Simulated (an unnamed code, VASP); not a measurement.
# Cross-check of YTe between VASP and the unnamed code

One calculation is typed for both programs; each brings its own data sets. How far apart do they land? The cell is taken from a series of runs on this material, whose earlier steps may have relaxed, scaled, displaced or heated it; both programs get it as it stands.

Calculated with the unnamed code; plane waves, with VASP 6.6.1 beside it; PBEsol.

## Step 1: Starting point

The structure is tetragonal, space group P4/nmm (No. 129). The conventional cell has a = 4.207 Å, b = 4.207 Å, c = 6.299 Å, α = 90.00°, β = 90.00°, γ = 90.00°. Nearest to Y lie 6 Te at 3.04 to 3.24 Å. Nearest to Te lie 6 Y at 3.04 to 3.24 Å. Farther neighbours and most contacts between anions are not listed.

Structure file:

```cif
data_structure
_symmetry_space_group_name_H-M 'P4/nmm:1'
_symmetry_Int_Tables_number 129
_cell_length_a 4.2067
_cell_length_b 4.2067
_cell_length_c 6.2994
_cell_angle_alpha 90.000
_cell_angle_beta 90.000
_cell_angle_gamma 90.000
_cell_volume 111.48
loop_
_atom_site_label
_atom_site_type_symbol
_atom_site_symmetry_multiplicity
_atom_site_Wyckoff_symbol
_atom_site_fract_x
_atom_site_fract_y
_atom_site_fract_z
_atom_site_occupancy
Y1 Y 2 c 0.00000 0.50000 0.69163 1
Te1 Te 2 c 0.00000 0.50000 0.20585 1
```

## Step 2: VASP: relaxation of cell and atoms, PBEsol, pair 1

The relaxed volume is the usual yardstick between codes: in a stiff, nearly cubic crystal its relative difference is about their pressure difference at one cell divided by the bulk modulus.

Lines of VASP's logs that name or quote its potential files are left out.

INCAR reads:

```
SYSTEM = YTe
PREC = Accurate
ENCUT = 500
EDIFF = 1E-07
NELM = 120
ISMEAR = 1
SIGMA = 0.2
LREAL = .FALSE.
ALGO = Normal
GGA = PS
NBANDS = 23
LASPH = .TRUE.
LORBIT = 11
LWAVE = .FALSE.
LCHARG = .FALSE.
ISIF = 3
IBRION = 2
NSW = 80
EDIFFG = -0.005
GGA_COMPAT = .FALSE.
NELMIN = 4
KPAR = 2
```

POSCAR reads:

```
YTe
1.0
    4.2067320000      0.0000000000      0.0000000000
    0.0000000000      4.2067320000      0.0000000000
    0.0000000000      0.0000000000      6.2993940000
Y Te
2 2
Direct
    0.0000000000      0.5000000000      0.6916317665
    0.5000000000      0.0000000000      0.3083683923
    0.0000000000      0.5000000000      0.2058531344
    0.5000000000      0.0000000000      0.7941468656
```

KPOINTS reads:

```
Automatic mesh
0
Gamma
10 10 8
0 0 0
```

The projector-augmented-wave data sets are Y_sv and Te (PBE family, release 64).

Run with:

```bash
> mpirun -np 2 vasp_std
```

Numbers of over 12 decimals in the logs are rounded to 6 here.

Log:

```text
[banner, memory and clock lines left out]
running    2 mpi-ranks, on    1 nodes
 distrk:  each k-point on    1 cores,    2 groups
 distr:  one band on    1 cores,    1 groups

 POSCAR found type information on POSCAR Y Te
 POSCAR found :  2 types and       4 ions
|                                                                             |
|               ----> ADVICE to this user running VASP <----                  |
|                                                                             |
|     You enforced a specific xc type in the INCAR file but a different       |
|     [... a line on the potential file left out ...]
|     I HOPE YOU KNOW WHAT YOU ARE DOING!                                     |
|                                                                             |

 LDA part: xc-table for (Slater+PW92), standard interpolation
 POSCAR, INCAR and KPOINTS ok, starting setup
 FFT: planning ... GRIDC
 FFT: planning ... GRID_SOFT
 FFT: planning ... GRID
 WAVECAR not read
 entering main loop
       N       E                     dE             d eps       ncg     rms          rms(c)
DAV:   1     0.166308402310E+03    0.16631E+03   -0.15539E+04  4830   0.131E+03
DAV:   2    -0.128707503134E+02   -0.17918E+03   -0.17308E+03  5702   0.293E+02
DAV:   3    -0.262863081397E+02   -0.13416E+02   -0.13257E+02  8130   0.563E+01
DAV:   4    -0.271781234562E+02   -0.89182E+00   -0.88982E+00  6993   0.134E+01
DAV:   5    -0.272030049196E+02   -0.24881E-01   -0.24880E-01  7149   0.220E+00    0.348E+01
DAV:   6    -0.263710397155E+02    0.83197E+00   -0.16449E+00  5809   0.582E+00    0.229E+01
DAV:   7    -0.263047228698E+02    0.66317E-01   -0.20569E+00  7407   0.619E+00    0.365E+00
DAV:   8    -0.262462775223E+02    0.58445E-01   -0.66651E-01  5612   0.381E+00    0.138E+00
DAV:   9    -0.262415223852E+02    0.47551E-02   -0.46944E-02  6316   0.108E+00    0.351E-01
DAV:  10    -0.262416999006E+02   -0.17752E-03   -0.21538E-03  7053   0.267E-01    0.420E-01
DAV:  11    -0.262415686130E+02    0.13129E-03   -0.14246E-03  6249   0.178E-01    0.156E-01
DAV:  12    -0.262415606252E+02    0.79878E-05   -0.10683E-04  5980   0.615E-02    0.435E-02
DAV:  13    -0.262415582212E+02    0.24040E-05   -0.11167E-05  6592   0.207E-02    0.106E-02
DAV:  14    -0.262415578107E+02    0.41052E-06   -0.11880E-06  6090   0.515E-03    0.427E-03
DAV:  15    -0.262415576098E+02    0.20084E-06   -0.26029E-07  5105   0.289E-03    0.385E-03
DAV:  16    -0.262415575873E+02    0.22545E-07   -0.17583E-08  3801   0.928E-04
   1 F= -.26241558E+02 E0= -.26240914E+02  d E =-.262416E+02
 curvature:   0.00 expect dE= 0.000E+00 dE for cont linesearch  0.000E+00
 trial: gam= 0.00000 g(F)=  0.196E-05 g(S)=  0.180E-04 ort = 0.000E+00 (trialstep = 0.100E+01)
 search vector abs. value=  0.200E-04
 bond charge predicted
       N       E                     dE             d eps       ncg     rms          rms(c)
DAV:   1    -0.262416509698E+02   -0.93360E-04   -0.23340E-03  5643   0.285E-01    0.907E-02
DAV:   2    -0.262415948936E+02    0.56076E-04   -0.31875E-04  6421   0.917E-02    0.405E-02
DAV:   3    -0.262415597161E+02    0.35177E-04   -0.92875E-05  7878   0.490E-02    0.211E-02
DAV:   4    -0.262415591312E+02    0.58486E-06   -0.21864E-05  8433   0.203E-02    0.237E-02
DAV:   5    -0.262415597740E+02   -0.64273E-06   -0.35409E-06  8269   0.674E-03    0.776E-03
DAV:   6    -0.262415595497E+02    0.22424E-06   -0.42105E-07  5549   0.434E-03    0.258E-03
DAV:   7    -0.262415594582E+02    0.91499E-07   -0.37149E-08  3423   0.136E-03
   2 F= -.26241559E+02 E0= -.26240915E+02  d E =-.187096E-05
 trial-energy change:   -0.000002  1 .order   -0.000003   -0.000020    0.000014
 step:   0.5399(harm=  0.5854)  dis= 0.00010  next Energy=   -26.241563 (dE=-0.523E-05)
 reached required accuracy - stopping structural energy minimisation
```

Hardware: 2 MPI ranks of Intel Xeon Platinum 8488C (Sapphire Rapids), shared host.

OUTCAR, selected parts (step 2):

```text
ion  position               nearest neighbor table
   1  0.000  0.500  0.692-   4 3.04   4 3.04   4 3.04   4 3.04   3 3.06   3 3.24   2 3.83   2 3.83
                             2 3.83   2 3.83
   2  0.500  0.000  0.308-   3 3.04   3 3.04   3 3.04   3 3.04   4 3.06   4 3.24   1 3.83   1 3.83
                             1 3.83   1 3.83
   3  0.000  0.500  0.206-   2 3.04   2 3.04   2 3.04   2 3.04   1 3.06   1 3.24
   4  0.500  0.000  0.794-   1 3.04   1 3.04   1 3.04   1 3.04   2 3.06   2 3.24

  LATTYP: Found a simple tetragonal cell.
 ALAT       =     4.2067320000
 C/A-ratio  =     1.4974555070

 Subroutine GETGRP returns: Found 16 space group operations
 (whereof  8 operations were pure point group operations)

The static configuration has the point symmetry D_2d.
 The point group associated with its full space group is D_4h.

 Found    105 irreducible k-points:

   k-points           NKPTS =    105   k-points in BZ     NKDIM =    105   number of bands    NBANDS=     23

   dimension x,y,z NGX =    32 NGY =   32 NGZ =   48
   dimension x,y,z NGXF=    64 NGYF=   64 NGZF=   96

   ENCUT  =  500.0 eV  36.75 Ry    6.06 a.u.   7.67  7.67 11.49*2*pi/ulx,y,z

   NELECT =      34.0000    total number of electrons

 k-points in reciprocal lattice and weights: Automatic mesh
   0.00000000  0.00000000  0.00000000       0.001
   0.10000000  0.00000000  0.00000000       0.005
   0.20000000  0.00000000  0.00000000       0.005
   0.30000000  0.00000000  0.00000000       0.005
   0.40000000  0.00000000  0.00000000       0.005
   0.50000000  0.00000000  0.00000000       0.003
   0.10000000  0.10000000  0.00000000       0.005
   0.20000000  0.10000000  0.00000000       0.010
   0.30000000  0.10000000  0.00000000       0.010
[...]
0.50000000  0.40000000  0.50000000       0.005
   0.50000000  0.50000000  0.50000000       0.001

 average (electrostatic) potential at core
       1 -34.4932       2 -34.4931       3 -88.1695       4 -88.1695

 E-fermi :   6.7024

 k-point     1 :       0.0000    0.0000    0.0000
  band No.  band energies     occupation
    ...
     13       3.7165      2.00000
     14       4.5541      2.00000
     15       4.8287      2.00000
     16       4.8287      2.00000
     17       5.0019      2.00000
     18       6.7765      0.41841
     19       7.0914     -0.01903
     20       7.0914     -0.01903
     21       7.5235     -0.00000
     22       7.8478     -0.00000
    ...

 k-point     2 :       0.1000    0.0000    0.0000
  band No.  band energies     occupation
    ...
     13       3.6558      2.00000
     14       4.3058      2.00000
     15       4.5678      2.00000
     16       4.5929      2.00000
     17       5.4003      2.00000
     18       6.9710     -0.06725
     19       7.0217     -0.04645
     20       7.0359     -0.03997
     21       7.8666     -0.00000
     22       7.8819     -0.00000
    ...

 k-point     3 :       0.2000    0.0000    0.0000
  band No.  band energies     occupation
    ...
     13       3.3535      2.00000
     14       3.5026      2.00000
     15       4.1281      2.00000
     16       4.3406      2.00000
     17       6.1274      2.00037
     18       6.9315     -0.06877
     19       6.9915     -0.05998
     20       7.5169     -0.00000
     21       7.8277     -0.00000
     22       8.4912     -0.00000
    ...

  Total       -0.0177563     -0.0177563     -0.0170974      0.0000000      0.0000000      0.0000000
  in kB       -0.2549914     -0.2549914     -0.2455286      0.0000000      0.0000000      0.0000000
  external PRESSURE =      -0.2518371 kB  Pullay stress =       0.0000000 kB

  energy-cutoff  :      500.00
  volume of cell :      111.57
      direct lattice vectors                 reciprocal lattice vectors
     4.207792708  0.000000000  0.000000000     0.237654293  0.000000000 -0.000000000
     0.000000000  4.207792708  0.000000000     0.000000000  0.237654293  0.000000000
     0.000000000  0.000000000  6.301283669    -0.000000000  0.000000000  0.158697823

 POSITION                                       TOTAL-FORCE (eV/Angst)
 -----------------------------------------------------------------------------------
      0.00000      2.10390      4.35828         0.000000      0.000000      0.000147
      2.10390      0.00000      1.94301        -0.000000     -0.000000     -0.000147
      0.00000      2.10390      1.29695         0.000000     -0.000000      0.000235
      2.10390      0.00000      5.00433        -0.000000      0.000000     -0.000235
 -----------------------------------------------------------------------------------
    total drift:                                0.000000      0.000000     -0.000222

  FREE ENERGIE OF THE ION-ELECTRON SYSTEM (eV)
  ---------------------------------------------------
  free  energy   TOTEN  =       -26.2415594582 eV

  energy  without entropy=      -26.2396269289  energy(sigma->0) =      -26.24091528

 reached required accuracy - stopping structural energy minimisation

 total charge
# of ion       s       p       d       f       tot
--------------------------------------------------
    1        2.158   6.275   1.069   0.034   9.536
    2        2.158   6.275   1.069   0.034   9.536
    3        1.341   2.129   0.038   0.000   3.507
    4        1.341   2.129   0.038   0.000   3.507
--------------------------------------------------
tot          6.997  16.808   2.213   0.068  26.086

[... 3 further parts left out ...]
```

## Step 3: unnamed code: relaxation of cell and atoms, PBEsol, pair 1

The unnamed code runs on its PAW soft_1 files.

The same cell, functional, mesh and smearing now go to the unnamed code, which takes its cutoff from its data sets.

input.yaml reads:

```yaml
crystal:
  lattice:
    - [4.2067316436, 0.0, 0.0]
    - [0.0, 4.2067316436, 0.0]
    - [0.0, 0.0, 6.2993942798]
  atoms:
    - { symbol: "Y", position: [0.0, 0.5, 0.691631678] }
    - { symbol: "Y", position: [0.5, 0.0, 0.308368322] }
    - { symbol: Te, position: [0.0, 0.5, 0.205853098] }
    - { symbol: Te, position: [0.5, 0.0, 0.794146902] }
kpoints:
  mp_grid: { grid: [10, 10, 8] }
hamiltonian:
  xc: pbesol
  pseudopotentials: { kind: paw, paw: { folder: soft_1 }, xc_functional: pbe }
scf:
  occupations: { method: methfessel_paxton, width: 0.2 }
output:
  forces: true
  stress: true
  eigenvalues: true
relax:
  adjacent_minimum: "off"
  f_tol: 0.001
  max_steps: 60
  cell: { stress_tol: 0.01 }
```

Run with:

```bash
> dft run input.yaml --threads 4 --pin off --max-ram 10240MiB --backend cpu --events-out ev --progress --plain --runs-dir out
```

Log:

```text
Engine: dft, aarch64-unknown-linux-gnu
Pseudopotentials: kind: paw
Pseudopotential: Y, paw, valence charge 11, recommended cutoff 420 eV (normal), soft_1/Y.paw
Pseudopotential: Te, paw, valence charge 16, recommended cutoff 420 eV (normal), soft_1/Te.paw
Functional definition: PBEsol
  exchange = pbesol_x
  correlation = pbesol_c
Crystal: 4 atoms, lattice volume = 111.478 Å³
Basis set: ecut = 420 eV, 2169 PW (Γ), exchange–correlation on 60×60×90 points (8 copies of the dense FFT grid, shifted against one another)
Bands: 33, of which v1, the nominal top of the filled ones, is band 27 counted from 1 (26 counted from 0)
Symmetry: 16 space group operations
Space group: P4/nmm (ITA 129), of the structure as read, at distance tolerance 4.8e-5 Å
k-points: 105 of 800
Non-local potential: Y, projectors of the file, l = 0: 3, l = 1: 2, l = 2: 2, l = 3: 1
Non-local potential: Te, projectors of the file, l = 0: 2, l = 1: 2, l = 2: 2, l = 3: 1
PAW form: soft (Blöchl's): semilocal exchange-correlation on the pseudo side does not see the compensation charge
PAW frozen core: Y, regenerated for the run's functional, and the local potential with it (the file was generated under x = pbe(κ = 0.804, μ = 0.219515), c = pbe(β = 0.066725))
PAW frozen core: Te, regenerated for the run's functional, and the local potential with it (the file was generated under x = pbe(κ = 0.804, μ = 0.219515), c = pbe(β = 0.066725))
PAW one-centre angular grid: Y, 590 points (default); XC on 64 Gauss nodes
PAW one-centre angular grid: Te, 590 points (default); XC on 64 Gauss nodes
Initial density: superposition of atomic densities (chi_scale 0.1, normalization cell, long waves kept (reshape's long-wave potential 0.02 eV rms))
Initial wavefunctions: pseudopotential atomic-orbital guess
Functional: x = pbesol(κ = 0.804, μ = 0.123457), c = pbesol(β = 0.046)
SCF iter   1: F=—  HF=-21400.577335 eV  |F-HF|=—  |Δ(HF+E_count)|=         —  Δρ=3.93e-2  dr2=6.74e0  ethr=3.10e-3  ⟨swp⟩=5.9  Hψ=14545  notcnv=0
preconditioner: auto → Kerker (q_TF=auto, 2.418 Å⁻¹)  [metal: Δε(μ)=0.014 eV  Ē_g=6.341 eV  σ=0.200 eV  W_gap=0.06  n_scr=28 (ndim 8)  ℏωp=14.9 eV  f_vac=0.000  D(μ)=2.45/eV (n_scr^D=16)]
SCF iter   2: F=—  HF=-21399.435460 eV  |F-HF|=—  |Δ(HF+E_count)|=    1.14e0  S|Δr|=    0.00e0  Δρ=2.04e-2  dr2=2.23e0  ethr=3.10e-3  ⟨swp⟩=3.9  Hψ=7760  notcnv=0  defer=73
SCF iter   3: F=—  HF=-21398.995979 eV  |F-HF|=—  |Δ(HF+E_count)|=   4.39e-1  S|Δr|=    0.00e0  Δρ=5.18e-3  dr2=1.76e-1  ethr=3.10e-3  ⟨swp⟩=3.1  Hψ=5133  notcnv=0  defer=72
SCF iter   4: F=—  HF=-21398.964264 eV  |F-HF|=—  |Δ(HF+E_count)|=   3.17e-2  S|Δr|=    0.00e0  Δρ=2.15e-3  dr2=1.52e-2  ethr=3.27e-4  ⟨swp⟩=2.1  Hψ=4703  notcnv=0  defer=67
SCF iter   5: F=—  HF=-21398.960523 eV  |F-HF|=—  |Δ(HF+E_count)|=   3.74e-3  S|Δr|=    0.00e0  Δρ=5.16e-4  dr2=6.51e-4  ethr=2.81e-5  ⟨swp⟩=2.0  Hψ=4399  notcnv=0  defer=67
SCF iter   6: F=—  HF=-21398.960474 eV  |F-HF|=—  |Δ(HF+E_count)|=   4.88e-5  S|Δr|=    0.00e0  Δρ=1.31e-4  dr2=2.98e-5  ethr=1.20e-6  ⟨swp⟩=2.4  Hψ=5411  notcnv=0  defer=67
SCF iter   7: F=—  HF=-21398.960472 eV  |F-HF|=—  |Δ(HF+E_count)|=   1.69e-6  S|Δr|=    0.00e0  Δρ=4.25e-5  dr2=2.48e-6  ethr=5.52e-8  ⟨swp⟩=2.3  Hψ=6189  notcnv=0  defer=67
SCF iter   8: F=-21398.960473 eV  HF=-21398.960473 eV  |F-HF|=1.03e-8  |Δ(HF+E_count)|=   1.34e-7  S|Δr|=    0.00e0  Δρ=1.07e-5  dr2=9.06e-8  ethr=1.85e-10  ⟨swp⟩=10.6  Hψ=21317  notcnv=0
SCF 1 converged in 8 iterations: F = -21398.960473 eV  dr2 = 9.06e-8
  greatest PAW one-centre occupation: 0.998 electrons in one spin orbital (limit 2), on the Te atom at site 3 (counted from 0), in its partial waves of l = 2
relax step   1: F+E_penalty+E_count = -21398.96047253 eV  Δ(F+E_penalty+E_count) = +0.000e0 eV  max|allowed force component| = 1.651e-3 eV/Å  Δτ_max = 0.0000 Å  P = -0.004 GPa  Ω = 111.478 Å³  (8 SCF iters, dr2 threshold 1.00e-7 eV, accepted)
[...]
relax step   2: F+E_penalty+E_count = -21398.96047289 eV  Δ(F+E_penalty+E_count) = -3.576e-7 eV  max|allowed force component| = 1.954e-3 eV/Å  Δτ_max = 0.0010 Å  P = +0.001 GPa  Ω = 111.481 Å³  energy of the carried Pulay correction = -4.115e-7 eV  (7 SCF iters, dr2 threshold 1.70e-10 eV, accepted)
[...]
relax step   3: F+E_penalty+E_count = -21398.96047460 eV  Δ(F+E_penalty+E_count) = -1.719e-6 eV  max|allowed force component| = 1.066e-4 eV/Å  Δτ_max = 0.0005 Å  P = +0.000 GPa  Ω = 111.477 Å³  energy of the carried Pulay correction = +1.511e-7 eV  (5 SCF iters, dr2 threshold 2.39e-10 eV, accepted)
[...]
relax step   4: F+E_penalty+E_count = -21398.96047444 eV  Δ(F+E_penalty+E_count) = +1.654e-7 eV  max|allowed force component| = 1.065e-4 eV/Å  Δτ_max = 0.0000 Å  P = +0.000 GPa  Ω = 111.477 Å³  stress off target by 1.58e-3 GPa  SCF on the basis re-selected at this cell (its energy is not comparable with the rows above)  (5 SCF iters)
basis re-selected at this cell: Δ(F+E_penalty+E_count) = +1.654e-7 eV, ΔP = +0.000 GPa vs the last step (what re-selecting the basis moved, of the pressure what is left beyond the Pulay correction that the steps carried, after the strain that the cell walked since its last selection, with what the two solves' SCF thresholds leave and, on support functions, any second-order correction that the steps lacked; it is no m [...]
SCF converged after 5 iterations
Stability not checked: this state was not tested for a lower state beside it, because cold or Methfessel-Paxton smearing, or corrected tetrahedra, fill the levels in a way that the test cannot read (fill_not_monotonic; see scf.lower_state_search)
Free energy (F): -21398.960474 eV
Harris-Foulkes:  -21398.960474 eV  (|F-HF|=3.64e-12)
Internal energy: -21398.958534 eV  (E = F + TS)
E sigma→0 (E₀):  -21398.959989 eV
Entropy (-TS):   -0.001941 eV (-0.485 meV/atom)
Fermi energy:    12.128737 eV
--- Per-component energies (eV) ---
  E_band       = -644.638361
  E_kinetic    = 983.580914
  E_local      = -4126.507916  (includes V_loc(G=0)·N_el)
  E_nonlocal   = 196.321502
  E_hartree    = 1900.997257
  E_xc         = -600.197622
  E_vxc        = -617.548826  (∫ρ·V_xc dr)
  E_paw        = -14721.007647  (= ΣΔE_a)
  E_vpaw       = -882.478780  (= ΣTr[D̂ρ^β])
  E_aug_tail   = 0.000211  (compensation charges beyond the density's cutoff)
  E_ewald      = -5033.192400
  E_core_change = 1.047169  (= ΣΔE_core)
  E_smearing   = -0.001941  (= −TS)
  E_closure    = 0.000000  (closes the sum)
  Σ components = -21398.960474   (vs F -21398.960474, Δ=0.00e0)
--- Forces (eV/Å), atoms counted from 1 ---
  atom   1  Y     -0.00000000     0.00000000     0.00010647
  atom   2  Y     -0.00000000     0.00000000    -0.00010647
  atom   3  Te     0.00000000     0.00000000    -0.00008753
  atom   4  Te     0.00000000     0.00000000     0.00008753
  max |Σ_I F_I| component: 7.59e-19 eV/Å
--- Stress (GPa, compression-positive) ---
        0.000894       0.000000       0.000000
        0.000000       0.000894       0.000000
        0.000000       0.000000      -0.001581
  P = ⅓ Tr σ = 0.0001 GPa (0.001 kbar)
--- Band table (eV; the first three rows and the last of 105) ---
  k-point 0: bands = [... 23 lower, 9.9657, 10.2437, 10.2437, 10.4281, 12.2040, 12.5178, 12.5178, 12.9528, ... 2 higher]
  k-point 1: bands = [... 23 lower, 9.5884, 10.2396, 10.2396, 10.4617, 12.1217, 12.5969, 12.5969, 12.9695, ... 2 higher]
  k-point 2: bands = [... 23 lower, 9.0377, 10.2274, 10.2274, 10.5551, 11.9188, 12.7955, 12.7955, 13.0134, ... 2 higher]
  k-point 104: bands = [... 23 lower, 7.8637, 8.5037, 8.5037, 11.6504, 11.6504, 14.2483, 14.2483, 15.2508, ... 2 higher]
--- Relaxed structure (3 steps of the walk, 3 accepted, 1 SCFs on fresh bases) ---
  F+E_penalty+E_count = -21398.96047444 eV   max|allowed force component| = 1.065e-4 eV/Å   (the final SCF, on the basis selected at the relaxed cell)
  cell:  # Å, volume = 111.4765 Å³
    - [4.206807, 0, 0.0]
    - [0, 4.206807, 0.0]
    - [0.0, 0.0, 6.299095]
  atoms:
    - { symbol: Y, position: [0, 0.500000, 0.691726] }
    - { symbol: Y, position: [0.500000, 0.0, 0.308274] }
    - { symbol: Te, position: [0, 0.500000, 0.205936] }
    - { symbol: Te, position: [0.500000, 0.0, 0.794064] }
```

Run time: 24 s. Hardware: 4 threads of Arm Neoverse V1, shared host; peak memory 0.62 GiB.

Reading the cycles: dr2 is the Hartree energy of the density residual (eV), the measure of convergence; HF is the Harris–Foulkes estimate of the energy, which meets the free energy F at convergence.

## Step 4: Comparison

Known differences besides the potentials themselves: the data sets hold 54 valence electrons in the unnamed code (on its PAW soft_1 files) and 34 in VASP; the cutoff is 420 eV in the unnamed code and 500 eV in VASP; the unnamed code makes its cores anew for this functional, VASP keeps those of its PBE data sets; the unnamed code adds a Pulay correction to the stress that steers its cell, VASP none. Total energies have different zeros and are not compared.

The two programs side by side:

| quantity | unnamed code | VASP | difference |
| --- | --- | --- | --- |
| volume (Å³) | 111.48 | 111.57 | -0.08 % |
| edge a after relaxation, in the typed setting (Å) | 4.207 | 4.208 | -0.02 % |
| edge c after relaxation, in the typed setting (Å) | 6.299 | 6.301 | -0.03 % |

[end of part 1 of 2]

[Lines on the potential files, build, host, timing and source positions are cut from VASP's logs without a mark.]

[Logs are printed without paths, hosts, clocks, repeated set-up lines and the standing remarks that a program may print on its own settings, such as how far it seeks lower states.]

[Hosts, paths, dates, database ids (printed as entryN), source tags and the programs' standing remarks are cut or masked in the printed files.]

[VASP runs that did not converge can be left out without a line of their own.]
